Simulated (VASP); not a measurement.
# Rb3Sn (Imm2) in VASP: a series of runs

One crystal, Rb3Sn, is run at these levels: PBE; tasks: single point.

All numbers are computed with VASP 6.6.1; they aren't measurements. Logs are shortened: lines on timing, memory, paths and dates and some standing lists are left out, and cuts for length are marked.

### Step 1. Starting point

The structure is orthorhombic, space group Imm2 (No. 44). Conventional cell: a = 6.588 Å, b = 6.588 Å, c = 9.317 Å, α = 90.00°, β = 90.00°, γ = 90.00°. Sn (site symmetry mm2) is surrounded by 8 Rb at 4.03 to 4.04 Å. Rb (site symmetry mm2) has 8 Rb at 4.03 to 4.04 Å as nearest neighbours. Rb (site symmetry mm2) is surrounded by 4 Rb at 4.03 Å and 4 Sn at 4.03 Å. Rb (site symmetry mm2) is surrounded by 4 Sn at 4.03 to 4.04 Å and 4 Rb at 4.03 to 4.04 Å.

The cell comes from a database or a generator and needn't be the stable form of this composition.

### Step 2. Single point, PBE

Input file INCAR:

```
SYSTEM = Rb3Sn
PREC = Accurate
ENCUT = 520
EDIFF = 1E-6
ISMEAR = 1
SIGMA = 0.2
LREAL = .FALSE.
LASPH = .TRUE.
NELM = 100
ALGO = Fast
ISIF = 2
LWAVE = .FALSE.
LCHARG = .FALSE.
GGA = PE
NBANDS = 28
```

Input file KPOINTS:

```
regular mesh
0
G
  5 5 5
  0 0 0
```

Input file POSCAR:

```
Rb3Sn
1.0
    0.0000000000      4.6585840000      4.6585840000
    4.6585840000      0.0000000000      4.6585840000
    4.6585840000      4.6585840000      0.0000000000
Sn Rb
1 3
Direct
    0.0000000000      0.0000000000      0.0000000000
    0.5000000000      0.5000000000      0.5000000000
    0.7500000000      0.7500000000      0.7500000000
    0.2489267125      0.2489267125      0.2510732875
```

Potentials or basis: VASP PAW PBE potentials, release 64 (Sn_d, Rb_sv).

On the command line:

```sh
> cat potpaw_PBE.64/Sn_d/POTCAR potpaw_PBE.64/Rb_sv/POTCAR > POTCAR
> mpirun -np 1 vasp_std > vasp.out
```

OUTCAR:

```text
SYSTEM = Rb3Sn
   PREC = Accurate
   ENCUT = 520
   EDIFF = 1E-6
   ISMEAR = 1
   LREAL = .FALSE.
   LASPH = .TRUE.
   NELM = 100
   ISIF = 2
   GGA = PE

 ion  position               nearest neighbor table
   1  0.000  0.000  0.000-   4 4.03   4 4.03   3 4.03   3 4.03   3 4.03   3 4.03   4 4.04   4 4.04
                             2 4.66   2 4.66   2 4.66   2 4.66   2 4.66   2 4.66
   2  0.500  0.500  0.500-   4 4.03   4 4.03   3 4.03   3 4.03   3 4.03   3 4.03   4 4.04   4 4.04
                             1 4.66   1 4.66   1 4.66   1 4.66   1 4.66   1 4.66
   3  0.750  0.750  0.750-   2 4.03   2 4.03   2 4.03   1 4.03   2 4.03   1 4.03   1 4.03   1 4.03
                             4 4.65   4 4.66   4 4.66   4 4.66   4 4.66   4 4.67
   4  0.249  0.249  0.251-   1 4.03   1 4.03   2 4.03   2 4.03   2 4.04   2 4.04   1 4.04   1 4.04
                             3 4.65   3 4.66   3 4.66   3 4.66   3 4.66   3 4.67

  LATTYP: Found a face centered cubic cell.
 ALAT       =     9.3171680000

  Lattice vectors:

 A1 = (   0.0000000000,   4.6585840000,   4.6585840000)
 A2 = (   4.6585840000,   0.0000000000,   4.6585840000)
 A3 = (   4.6585840000,   4.6585840000,   0.0000000000)

Analysis of symmetry for initial positions (statically):
=====================================================================
 Subroutine PRICEL returns:
 Original cell was already a primitive cell.

 Routine SETGRP: Setting up the symmetry group for a
 face centered cubic supercell.

 Subroutine GETGRP returns: Found  4 space group operations
 (whereof  4 operations were pure point group operations)
 out of a pool of 48 trial point group operations.

The static configuration has the point symmetry C_2v.

Analysis of symmetry for dynamics (positions and initial velocities):
=====================================================================
 Subroutine PRICEL returns:
 Original cell was already a primitive cell.

 Routine SETGRP: Setting up the symmetry group for a
 face centered cubic supercell.

 Subroutine GETGRP returns: Found  4 space group operations
 (whereof  4 operations were pure point group operations)
 out of a pool of 48 trial point group operations.

The dynamic configuration has the point symmetry C_2v.

 Subroutine INISYM returns: Found  4 space group operations
 (whereof  4 operations are pure point group operations),
 and found     1 'primitive' translations

----------------------------------------------------------------------------------------

                                     Primitive cell

  volume of cell :     202.2050

  direct lattice vectors                    reciprocal lattice vectors
[... 97 lines left out ...]
   ISIF   =      2    stress and relaxation
   ISYM   =      2    0-nonsym 1-usesym 2-fastsym
   POTIM  = 0.5000    time-step for ionic-motion
   TEBEG  =    0.0;   TEEND  =   0.0 temperature during run
   PSTRESS=    0.0 pullay stress
   NELECT =      41.0000    total number of electrons
   NUPDOWN=      -1.0000    fix difference up-down
   EMIN   =  10.00;   EMAX   =-10.00  energy-range for DOS
   EFERMI =   0.00;   METHOD = LEGACY
   ISMEAR =     1;   SIGMA  =   0.20  broadening in eV -4-tet -1-fermi 0-gaus
   EFERMI_NEDOS =   21; number of points for ismear=-14 and -15
   IALGO  =     68    algorithm
   IMIX   =      4    mixing-type and parameters
     AMIX     =   0.40;   BMIX     =  1.00
     AMIX_MAG =   1.60;   BMIX_MAG =  1.00
  volume/ion in A,a.u.               =      50.55       341.14
  Fermi-wavevector in a.u.,A,eV,Ry     =   0.961772  1.817486 12.585466  0.925006
  Thomas-Fermi vector in A             =   2.091173
   LORBIT       =      0    0 simple, 1 ext, 2 COOP (PROOUT), +10 PAW based schemes
   GGA     = PE    functional components
   LHFCALC =     F    Hartree Fock is set to
   AEXX    =    0.0000 exact exchange contribution
   IVDW    =     0    specifies the selected vdW correction
   LEPSILON=     F    determine dielectric tensor
   LRPA    =     F    only Hartree local field effects (RPA)
 non-spin polarized calculation
 RMM-DIIS sequential band-by-band and
 Methfessel and Paxton  Order N= 1 SIGMA  =   0.20
  energy-cutoff  :      520.00
  volume of cell :      202.20
 maximum number of plane-waves:      5577
 NGX is ok and might be reduce to    50
   NGX = 25   NGY = 25   NGZ = 25

 number of electron      41.0000009 magnetization

 Free energy of the ion-electron system (eV)
  ---------------------------------------------------
  ext. energy  EPLUGINS =         0.00000000
  ---------------------------------------------------
  free energy    TOTEN  =        -6.60184628 eV

  energy without entropy =       -6.55373481  energy(sigma->0) =       -6.58580913

 E-fermi :   1.3661     XC(G=0):  -7.1671

 val. band max:        1.3454381628   @ k =   0.0000   0.0000   0.2000
 cond. band min:       1.3780793018   @ k =   0.0000   0.4000   0.2000
 fundamental gap:      0.0326411390
 Fermi energy:         1.3660798021

 k-point     1 :       0.0000    0.0000    0.0000
  band No.  band energies     occupation
      1     -27.3479      2.00000
      2     -26.5919      2.00000
      3     -26.5810      2.00000
      4     -19.1078      2.00000
      5     -19.1077      2.00000
      6     -19.1074      2.00000
[... 733 lines left out ...]
     27       4.9030     -0.00000
     28       5.1803     -0.00000

 [... further k-points ...]

------------------------ aborting loop because EDIFF is reached ----------------------------------------

  FORCE on cell =-STRESS in cart. coord.  units (eV):
  Direction    XX          YY          ZZ          XY          YZ          ZX
  --------------------------------------------------------------------------------------
  -------------------------------------------------------------------------------------
  Total        0.0217449      0.0217449      0.0215699     -0.0078361      0.0000000      0.0000000
  in kB        0.1722963      0.1722963      0.1709100     -0.0620897      0.0000000      0.0000000
  external PRESSURE =       0.1718342 kB  Pullay stress =       0.0000000 kB

 VOLUME and BASIS-vectors are now :
 -----------------------------------------------------------------------------
  energy-cutoff  :      520.00
  volume of cell :      202.20
      direct lattice vectors                 reciprocal lattice vectors
     0.000000000  4.658584000  4.658584000    -0.107328751  0.107328751  0.107328751
     4.658584000  0.000000000  4.658584000     0.107328751 -0.107328751  0.107328751
     4.658584000  4.658584000  0.000000000     0.107328751  0.107328751 -0.107328751

 POSITION                                       TOTAL-FORCE (eV/Angst)
 -----------------------------------------------------------------------------------
      0.00000      0.00000      0.00000        -0.000000     -0.000000     -0.003913
      4.65858      4.65858      4.65858        -0.000000     -0.000000     -0.003726
      6.98788      6.98788      6.98788        -0.000000     -0.000000     -0.002329
      2.32929      2.32929      2.31929         0.000000      0.000000      0.009968
 -----------------------------------------------------------------------------------
    total drift:                               -0.000000     -0.000000     -0.000038

  FREE ENERGIE OF THE ION-ELECTRON SYSTEM (eV)
  ---------------------------------------------------
  free  energy   TOTEN  =        -6.6018462836 eV

  energy  without entropy=       -6.5537348150  energy(sigma->0) =       -6.58580913
```

OSZICAR:

```text
N       E                     dE             d eps       ncg     rms          rms(c)
DAV:   1     0.340152714590E+03    0.34015E+03   -0.17724E+04  1512   0.134E+03
DAV:   2     0.314773760403E+02   -0.30868E+03   -0.29960E+03  1704   0.328E+02
DAV:   3    -0.388435729041E+01   -0.35362E+02   -0.35161E+02  1816   0.119E+02
[... 14 lines left out ...]
RMM:  18    -0.660184166119E+01   -0.25166E-05   -0.22848E-05  2187   0.175E-02    0.355E-03
RMM:  19    -0.660184350148E+01   -0.18403E-05   -0.18643E-05  2085   0.156E-02    0.174E-03
RMM:  20    -0.660184467796E+01   -0.11765E-05   -0.12518E-05  1930   0.123E-02    0.146E-03
RMM:  21    -0.660184555950E+01   -0.88153E-06   -0.10487E-05  1731   0.102E-02    0.836E-04
RMM:  22    -0.660184628361E+01   -0.72411E-06   -0.76016E-06  1617   0.898E-03
   1 F= -.66018463E+01 E0= -.65858091E+01  d E =-.481115E-01
```

stdout:

```text
POSCAR found type information on POSCAR SnRb
 POSCAR found :  2 types and       4 ions
 scaLAPACK will be used
 LDA part: xc-table for (Slater+PW92), standard interpolation
 POSCAR, INCAR and KPOINTS ok, starting setup
 FFT: planning ... GRIDC
 FFT: planning ... GRID_SOFT
 FFT: planning ... GRID
 WAVECAR not read
 entering main loop
WARNING in EDDRMM: call to ZHEGV failed, returncode =   8  4     21
WARNING in EDDRMM: call to ZHEGV failed, returncode =   6  3     23
WARNING in EDDRMM: call to ZHEGV failed, returncode =   6  3     18
```

It took 5.1 min on 1 thread of Intel Xeon Platinum 8488C (Sapphire Rapids), shared host; peak memory 0.44 GiB.

Results:

- Free energy: -6.6018 eV
- Pressure: 0.0 GPa
- Largest force: 0.010 eV/Å
- Band gap on the k mesh: none (metal or under the smearing width)

Forces in eV/Å, atoms in the order of the input:
```
Sn   0.000  0.000 -0.004
Rb   0.000  0.000 -0.004
Rb   0.000  0.000 -0.002
Rb   0.000  0.000  0.010
```

### Step 3. Single point, PBE

Input file INCAR:

```
ALGO = Fast
EDIFF = 1E-7
ENCUT = 520
GGA = PE
ISIF = 2
ISMEAR = 1
LASPH = True
LCHARG = False
LREAL = False
LWAVE = False
NBANDS = 28
NELM = 100
PREC = Accurate
SIGMA = 0.2
```

Input file KPOINTS:

```
k-points
0
Gamma
  5 5 5
```

Changes to POSCAR since step 2:

```diff
@@ -11,2 +11,2 @@
     0.7500000000      0.7500000000      0.7500000000
-    0.2489267125      0.2489267125      0.2510732875
+    0.2510732875      0.2510732875      0.2489267125
```

Potentials or basis: VASP PAW PBE potentials, release 64 (Sn_d, Rb_sv).

On the command line:

```sh
> cat potpaw_PBE.64/Sn_d/POTCAR potpaw_PBE.64/Rb_sv/POTCAR > POTCAR
> mpirun -np 1 vasp_std > vasp.out
```

OUTCAR:

```text
EDIFF = 1E-7
   ENCUT = 520
   GGA = PE
   ISIF = 2
   ISMEAR = 1
   LASPH = True
   LREAL = False
   NELM = 100
   PREC = Accurate

 ion  position               nearest neighbor table
   1  0.000  0.000  0.000-   4 4.03   4 4.03   3 4.03   3 4.03   3 4.03   3 4.03   4 4.04   4 4.04
                             2 4.66   2 4.66   2 4.66   2 4.66   2 4.66   2 4.66
   2  0.500  0.500  0.500-   4 4.03   4 4.03   3 4.03   3 4.03   3 4.03   3 4.03   4 4.04   4 4.04
                             1 4.66   1 4.66   1 4.66   1 4.66   1 4.66   1 4.66
   3  0.750  0.750  0.750-   2 4.03   2 4.03   2 4.03   1 4.03   2 4.03   1 4.03   1 4.03   1 4.03
                             4 4.65   4 4.66   4 4.66   4 4.66   4 4.66   4 4.67
   4  0.251  0.251  0.249-   1 4.03   1 4.03   2 4.03   2 4.03   1 4.04   1 4.04   2 4.04   2 4.04
                             3 4.65   3 4.66   3 4.66   3 4.66   3 4.66   3 4.67

  LATTYP: Found a face centered cubic cell.
 ALAT       =     9.3171680000

  Lattice vectors:

 A1 = (   0.0000000000,   4.6585840000,   4.6585840000)
 A2 = (   4.6585840000,   0.0000000000,   4.6585840000)
 A3 = (   4.6585840000,   4.6585840000,   0.0000000000)

[... 180 lines left out ...]

 E-fermi :   1.3660     XC(G=0):  -7.1671

 val. band max:        1.3454127855   @ k =   0.2000   0.0000   0.0000
 cond. band min:       1.3780538200   @ k =   0.2000   0.0000   0.4000
 fundamental gap:      0.0326410345
 Fermi energy:         1.3660454643

 k-point     1 :       0.0000    0.0000    0.0000
  band No.  band energies     occupation
      1     -27.3478      2.00000
      2     -26.5918      2.00000
      3     -26.5809      2.00000
      4     -19.1079      2.00000
      5     -19.1077      2.00000
      6     -19.1075      2.00000
[... 733 lines left out ...]
     27       4.8951     -0.00000
     28       5.1767     -0.00000

 [... further k-points ...]

------------------------ aborting loop because EDIFF is reached ----------------------------------------

  FORCE on cell =-STRESS in cart. coord.  units (eV):
  Direction    XX          YY          ZZ          XY          YZ          ZX
  --------------------------------------------------------------------------------------
  -------------------------------------------------------------------------------------
  Total        0.0201984      0.0201984      0.0201653      0.0079533      0.0000000      0.0000000
  in kB        0.1600424      0.1600424      0.1597808      0.0630185      0.0000000      0.0000000
  external PRESSURE =       0.1599552 kB  Pullay stress =       0.0000000 kB

 VOLUME and BASIS-vectors are now :
 -----------------------------------------------------------------------------
  energy-cutoff  :      520.00
  volume of cell :      202.20
      direct lattice vectors                 reciprocal lattice vectors
     0.000000000  4.658584000  4.658584000    -0.107328751  0.107328751  0.107328751
     4.658584000  0.000000000  4.658584000     0.107328751 -0.107328751  0.107328751
     4.658584000  4.658584000  0.000000000     0.107328751  0.107328751 -0.107328751

 POSITION                                       TOTAL-FORCE (eV/Angst)
 -----------------------------------------------------------------------------------
      0.00000      0.00000      0.00000        -0.000000     -0.000000      0.003873
      4.65858      4.65858      4.65858        -0.000000     -0.000000      0.003772
      6.98788      6.98788      6.98788        -0.000000     -0.000000      0.002380
      2.32929      2.32929      2.33929         0.000000      0.000000     -0.010025
 -----------------------------------------------------------------------------------
    total drift:                                0.000000      0.000000     -0.000035

  FREE ENERGIE OF THE ION-ELECTRON SYSTEM (eV)
  ---------------------------------------------------
  free  energy   TOTEN  =        -6.6018532598 eV

  energy  without entropy=       -6.5537325616  energy(sigma->0) =       -6.58581303
```

stdout:

```text
POSCAR found type information on POSCAR SnRb
 POSCAR found :  2 types and       4 ions
 scaLAPACK will be used
 LDA part: xc-table for (Slater+PW92), standard interpolation
[... 16 lines left out ...]
 num prob  num prob  num prob  num prob  num prob  num prob  num prob  num prob  num prob  num prob  num prob  num prob  num prob RMM:  28    -0.660185321760E+01   -0.31279E-05   -0.31380E-05  1591   0.484E-03    0.339E-04
 num prob  num prob  num prob  num prob  num prob  num prob  num prob  num prob  num prob  num prob  num prob  num prob  num prob  num prob  num prob  num prob  num prob  num prob  num prob  num prob  num prob  num prob WARNING in EDDRMM: call to ZHEGV failed, returncode =   8  4     19
 num prob  num prob  num prob WARNING in EDDRMM: call to ZHEGV failed, returncode =   8  4     19
 num prob  num prob  num prob RMM:  29    -0.660185325981E+01   -0.42218E-07   -0.75319E-07  1559   0.444E-03
```

Wall time 7.4 min (1 thread of Intel Xeon Platinum 8488C (Sapphire Rapids), shared host); peak memory 0.43 GiB.

Results:

```
Free energy            : -6.6019 eV
Pressure               : 0.0 GPa
Largest force          : 0.010 eV/Å
Band gap on the k mesh : none (metal or under the smearing width)
```

Forces on the atoms (eV/Å):
```
Sn   0.000  0.000  0.004
Rb   0.000  0.000  0.004
Rb   0.000  0.000  0.002
Rb   0.000  0.000 -0.010
```

Levels at points of the mesh, in eV from the Fermi level:
```
           k point  band 17  band 18  band 19  band 20  band 21  band 22  band 23  band 24  band 25  band 26
(0.00, 0.00, 0.00)   -12.01    -6.03     0.01     0.02     0.02     0.07     1.95     1.95     2.95     2.95
```
